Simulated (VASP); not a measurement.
# A VASP study of Mn2SeS (TPSS + D3): structure first, properties next, part 3 of 4

Wanted: the relaxed cell of Mn2SeS and its properties. The cell is invented: it takes the structure of COD entry 1010117, MnSe (space group 216 there), with some of its atoms replaced by other elements, volume scaled by an estimate. It may not be a known or stable phase.

VASP 6.6.1; TPSS with D3, spin-polarised from an antiferromagnetic start; plane waves and PAW (Se, Mn_pv, S); invented cell.

Still holding for the runs below: The magnetic state follows from one typed start and may not be the lowest.

So far, gap on the k-mesh (eV): step 2 (rough relaxation of the start cell) 0.622; step 3 (relaxing cell and atoms (TPSS + D3)) 0.480. The relaxed cell has a = 3.982, c = 18.671 Å (conventional setting).

## (4) Single point with fields (TPSS + D3)

A single point on the relaxed cell gives a clean self-consistent state, with density, ELF and potential written out.

Contents of INCAR:

```
SYSTEM = Mn2SeS
PREC = Accurate
ENCUT = 400
EDIFF = 1E-06
NELM = 100
ISMEAR = 0
SIGMA = 0.05
LREAL = .FALSE.
ALGO = Normal
METAGGA = TPSS
IVDW = 11
LASPH = .TRUE.
NBANDS = 27
ISPIN = 2
MAGMOM = 0 4 -4 0
LMAXMIX = 4
LORBIT = 11
LWAVE = .FALSE.
LCHARG = .TRUE.
ISIF = 2
LELF = .TRUE.
LVHAR = .TRUE.
```

Contents of POSCAR:

```
Mn2SeS
1.0
    1.9907618452      1.1493666902      6.2236121997
   -1.9907618452      1.1493666902      6.2236121997
    0.0000000000     -2.2987333804      6.2236121997
Se Mn S
1 2 1
Direct
    0.6230048757      0.6230048757      0.6230048757
    0.4933337483      0.4933337483      0.4933337483
    0.0057673158      0.0057673158      0.0057673158
    0.1278940603      0.1278940603      0.1278940603
```

Contents of KPOINTS:

```
Automatic mesh
0
Gamma
6 6 6
0 0 0
```

The projector-augmented-wave data sets are Se, Mn_pv and S (PBE family, release 64).

On the command line:

```
mpirun -np 2 vasp_std
```

What it wrote:

```text
[banner, memory and clock lines left out]
running    2 mpi-ranks, on    1 nodes
 distrk:  each k-point on    2 cores,    1 groups
 distr:  one band on    1 cores,    2 groups

 POSCAR found type information on POSCAR SeMnS
 POSCAR found :  3 types and       4 ions
 [... a notice as in an earlier step ...]

 LDA part: xc-table for (None), standard interpolation
|                                                                             |
|           W    W    AA    RRRRR   N    N  II  N    N   GGGG   !!!           |
|           W    W   A  A   R    R  NN   N  II  NN   N  G    G  !!!           |
|           W    W  A    A  R    R  N N  N  II  N N  N  G       !!!           |
|           W WW W  AAAAAA  RRRRR   N  N N  II  N  N N  G  GGG   !            |
|           WW  WW  A    A  R   R   N   NN  II  N   NN  G    G                |
|           W    W  A    A  R    R  N    N  II  N    N   GGGG   !!!           |
|                                                                             |
|     The number of bands has been changed from the values supplied in        |
|     The orbitals not found in the WAVECAR file will be initialized with     |
|     random numbers, which is usually adequate. For correlated               |
|     calculations, however, you should redo the groundstate calculation.     |
|     I found NBANDS = 27. Now, NBANDS = 28.                                  |
|                                                                             |

 POSCAR, INCAR and KPOINTS ok, starting setup
 FFT: planning ... GRIDC
 FFT: planning ... GRID_SOFT
 FFT: planning ... GRID
 WAVECAR not read
 entering main loop
       N       E                     dE             d eps       ncg     rms          rms(c)
DAV:   1     0.306892830558E+03    0.30689E+03   -0.18168E+04  3912   0.123E+03
DAV:   2    -0.214271036771E+02   -0.32832E+03   -0.31663E+03  3632   0.368E+02
DAV:   3    -0.450304622874E+02   -0.23603E+02   -0.23287E+02  4108   0.111E+02
DAV:   4    -0.455495259997E+02   -0.51906E+00   -0.51790E+00  4216   0.161E+01
DAV:   5    -0.455570669505E+02   -0.75410E-02   -0.75397E-02  4156   0.213E+00    0.154E+01
DAV:   6    -0.557718249093E+02   -0.10215E+02   -0.48158E+01  3756   0.744E+01    0.103E+01
DAV:   7    -0.559864165646E+02   -0.21459E+00   -0.22630E+00  3940   0.157E+01    0.649E+00
DAV:   8    -0.560038729273E+02   -0.17456E-01   -0.23290E-01  4064   0.424E+00    0.324E+00
DAV:   9    -0.560128136221E+02   -0.89407E-02   -0.16018E-01  4264   0.344E+00    0.177E+00
DAV:  10    -0.560103887221E+02    0.24249E-02   -0.45971E-02  4120   0.216E+00    0.695E-01
DAV:  11    -0.560096876017E+02    0.70112E-03   -0.65321E-03  4036   0.671E-01    0.280E-01
DAV:  12    -0.560099454106E+02   -0.25781E-03   -0.27754E-03  3908   0.425E-01    0.106E-01
DAV:  13    -0.560100169414E+02   -0.71531E-04   -0.19813E-04  4036   0.126E-01    0.510E-02
DAV:  14    -0.560100552117E+02   -0.38270E-04   -0.60595E-05  3880   0.629E-02    0.277E-02
DAV:  15    -0.560100851659E+02   -0.29954E-04   -0.44759E-05  3900   0.520E-02    0.918E-03
DAV:  16    -0.560100881365E+02   -0.29706E-05   -0.49651E-06  3760   0.201E-02    0.420E-03
DAV:  17    -0.560100902218E+02   -0.20853E-05   -0.13431E-06  3060   0.876E-03    0.271E-03
DAV:  18    -0.560100899291E+02    0.29274E-06   -0.98149E-07  3104   0.588E-03
   1 F= -.57565996E+02 E0= -.57565996E+02  d E =-.129395E-12  mag=    -0.0000
```

Wall time 4.5 min (2 MPI ranks of Intel Xeon 6975P-C (Granite Rapids), shared host); peak memory 0.62 GiB; 9 min of CPU time.

OUTCAR, selected parts (step 4):

```text
  LATTYP: Found a trigonal (rhomboedric) cell.
 ALAT       =     6.6345704703
 COS(alpha) =     0.8199293261

The static configuration has the point symmetry C_3v.

 Found     32 irreducible k-points:

   k-points           NKPTS =     32   k-points in BZ     NKDIM =     32   number of bands    NBANDS=     28

   ENCUT  =  400.0 eV  29.40 Ry    5.42 a.u.  10.82 10.82 10.82*2*pi/ulx,y,z

   NELECT =      38.0000    total number of electrons

 E-fermi :   4.8112

 spin component 1
 k-point     1 :       0.0000    0.0000    0.0000
  band No.  band energies     occupation
    ...
     15       2.2444      1.00000
     16       2.2444      1.00000
     17       3.3839      1.00000
     18       4.2663      1.00000
     19       4.2663      1.00000
     20       5.9303      0.00000
     21       5.9303      0.00000
     22       6.1427      0.00000
     23       7.3399      0.00000
     24       7.5495      0.00000
    ...

 k-point     2 :       0.1667    0.0000    0.0000
  band No.  band energies     occupation
    ...
     15       2.0110      1.00000
     16       2.2118      1.00000
     17       3.1534      1.00000
     18       3.5806      1.00000
     19       3.9401      1.00000
     20       5.7327      0.00000
     21       5.9587      0.00000
     22       6.7132      0.00000
     23       6.9935      0.00000
     24       7.2698      0.00000
    ...

 k-point     3 :       0.3333    0.0000    0.0000
  band No.  band energies     occupation
    ...
     15       1.8841      1.00000
     16       2.1045      1.00000
     17       2.3797      1.00000
     18       3.0476      1.00000
     19       3.3802      1.00000
     20       5.5787      0.00000
     21       6.0150      0.00000
     22       6.2491      0.00000
     23       6.6112      0.00000
     24       6.8021      0.00000
    ...

 k-point     4 :       0.5000    0.0000    0.0000
  band No.  band energies     occupation
    ...
     15       1.8917      1.00000
     16       2.0085      1.00000
     17       2.0160      1.00000
     18       2.8172      1.00000
     19       3.1248      1.00000
     20       5.6205      0.00000
     21       6.0166      0.00000
     22       6.1136      0.00000
     23       6.1931      0.00000
     24       6.5305      0.00000
    ...

 Edisp (eV)   -1.55591

  Total       0.00916     0.00916    -0.04297     0.00000    -0.00000     0.00000
  in kB       0.17173     0.17173    -0.80573     0.00000    -0.00000     0.00000
  external pressure =       -0.15 kB  Pullay stress =        0.00 kB

 POSITION                                       TOTAL-FORCE (eV/Angst)
 -----------------------------------------------------------------------------------
      0.00000      0.00000     11.63202         0.000000     -0.000000     -0.001411
      0.00000      0.00000      9.21095         0.000000     -0.000000     -0.002583
      0.00000      0.00000      0.10768         0.000000     -0.000000     -0.000444
      0.00000      0.00000      2.38789         0.000000      0.000000      0.004438
 -----------------------------------------------------------------------------------
    total drift:                               -0.000000      0.000018     -0.001329

  FREE ENERGIE OF THE ION-ELECTRON SYSTEM (eV)
  ---------------------------------------------------
  free  energy   TOTEN  =       -57.5659960525 eV

  energy  without entropy=      -57.5659960525  energy(sigma->0) =      -57.56599605

 total charge
# of ion       s       p       d       tot
------------------------------------------
    1        1.423   2.492   0.040   3.956
    2        0.259   6.223   5.002  11.485
    3        0.269   6.230   5.004  11.503
    4        1.305   2.476   0.000   3.781
--------------------------------------------------
tot          3.257  17.421  10.047  30.725

 magnetization (x)
# of ion       s       p       d       tot
------------------------------------------
    1       -0.005  -0.026  -0.011  -0.042
    2        0.023   0.050   4.032   4.104
    3       -0.024  -0.051  -4.017  -4.092
    4        0.006   0.023   0.000   0.029
--------------------------------------------------
tot         -0.000  -0.004   0.003  -0.001

[... 3 parts as in an earlier step ...]

[... 11 further parts left out ...]
```

With spin, VASP writes an ELF for each channel.

This step gave:

| Property | Result |
| --- | --- |
| SCF cycles | 18 |
| bands | 28 |
| free energy (TOTEN) | -57.5660 eV |
| Fermi energy | 4.811 eV |
| pressure | -0.01541 GPa |
| gap on the k-mesh | 0.4795 eV |
| least direct gap on the k-mesh | 1.326 eV |

Valence electrons inside each PAW sphere by angular momentum. Sphere charges, by row:

| atom | s (e) | p (e) | d (e) | tot (e) |
| --- | --- | --- | --- | --- |
| Se1 | 1.423 | 2.492 | 0.04 | 3.956 |
| Mn2 | 0.259 | 6.223 | 5.002 | 11.48 |
| Mn3 | 0.269 | 6.23 | 5.004 | 11.5 |
| S4 | 1.305 | 2.476 | 0 | 3.781 |

Spin density in the ac plane of the cell as run, not the conventional one, at fractional y = 0.006, with atoms of Mn within 0.2 Å of it.

Ten even steps from '_' (-5.8 e/Å³) to '@' (0.1 e/Å³), each cell a mean:
```
::..**@@@@@@@@@@@@@@@@@@@@@@@@@@@@##
%%++++%%@@@@@@@@@@@@@@@@@@@@@@@@@@@@
@@@@%%%%@@@@@@@@@@@@@@@@@@@@@@@@@@@@
@@@@@@@@@@@@@@@@@@@@@@@@@@@@@@@@@@@@
@@@@@@@@@@@@@@@@@@@@@@@@@@@@@@@@@@@@
@@@@@@@@@@@@@@@@@@@@@@@@@@@@@@@@@@@@
@@@@@@@@@@@@@@@@@@@@@@@@@@@@@@@@@@@@
@@@@@@@@@@@@@@@@@@@@@@@@@@@@@@@@@@@@
@@@@@@@@@@@@@@@@@@@@@@@@@@@@@@@@@@@@
@@@@@@@@@@@@@@@@@@@@@@@@@@@@@@@@@@@@
@@@@@@@@@@@@@@@@@@@@@@@@@@@@@@@@@@@@
@@@@@@@@@@@@@@@@@@@@@@@@@@@@@@@@@@@@
@@@@@@@@@@@@@@@@@@@@@@@@@@@@@@@@@@@@
@@@@@@@@@@@@@@@@@@@@@@@@@@@@@@%%@@@@
@@@@@@@@@@@@@@@@@@@@@@@@@@@@@@##**##
++@@@@@@@@@@@@@@@@@@@@@@@@@@@@%%==::
__++@@@@@@@@@@@@@@@@@@@@@@@@@@@@##::
```
Columns run along a (6.6 Å), rows up along c (6.6 Å). Atoms in or near the plane, at fractional coordinates: Mn at (0.01, 0.01).

ELF of up spins in the ac plane of the cell as run, not the conventional one, at fractional y = 0.006, with atoms of Mn within 0.2 Å of it. It is the smooth field of the valence electrons, not physical close to the nuclei.

Ten even steps from '_' (0.02) to '@' (0.86), each cell a mean:
```
..__::::**@@@@%%%%++::____________--
--::--::..++######++::..____________
__..----____--++++==::..____________
______________..::::....____________
______........______________________
____..--==++++--..__________..______
______::++######==..______........__
::______--**%%%%##++..____..::--==--
**--..__..--**%%%%##++..__..--++**##
%%%%++..__..==**%%%%##==..__::++##%%
@@@@@@**::__..--**%%%%##--__..==##%%
@@@@@@@@##::__..--**####==____::**@@
@@@@%%@@@@##::____::++**==______::##
%%@@%%##@@@@##::____..----__..::..::
--%%@@%%%%@@@@**::______..____------
::--##@@@@%%@@%%++..__________::::__
__::--##@@@@@@@@##--____________--__
```
Columns run along a (6.6 Å), rows up along c (6.6 Å). Atoms in or near the plane, at fractional coordinates: Mn at (0.01, 0.01).

Valence density in the ac plane of the cell as run, not the conventional one, at fractional y = 0.006, with atoms of Mn within 0.2 Å of it. It is the smooth field of the valence electrons, not physical close to the nuclei.

Ten steps, logarithmic in the rise over the least value, from '_' (0 e/Å³) to '@' (15 e/Å³), each cell a mean:
```
@@@@##==::::----::..____________--##
**%%%%++::....::::..______________::
::==**++--..........________________
__..::--::..________________________
____....::....______________________
______........______________________
________........____________________
__________........____________....__
..__________........__________......
::::..________........________..::::
------..________..........____..::--
======--::..______................::
--======--::..______......::::::::::
--========--::__________..::--++==--
==--========--..__________..--**%%##
%%++--========::..__________::++%%@@
@@%%==----------::..__________::**@@
```
Columns run along a (6.6 Å), rows up along c (6.6 Å). Atoms in or near the plane, at fractional coordinates: Mn at (0.01, 0.01).

In this run the pressure is -0.02 GPa, small enough to go on.

[end of part 3 of 4]

[Lines on the potential files, build, host, timing and source positions are cut from VASP's logs without a mark.]

[Logs are printed without paths, hosts, clocks, repeated set-up lines and the standing remarks that a program may print on its own settings, such as how far it seeks lower states.]

[Hosts, paths, dates, database ids (printed as entryN), source tags and the programs' standing remarks are cut or masked in the printed files.]

[A measured line is paired with the nearest computed mode of its activity, which favours agreement.]

[In band tables of VASP the shares of atoms and orbitals are scaled to a sum of 1 inside the atoms' spheres.]
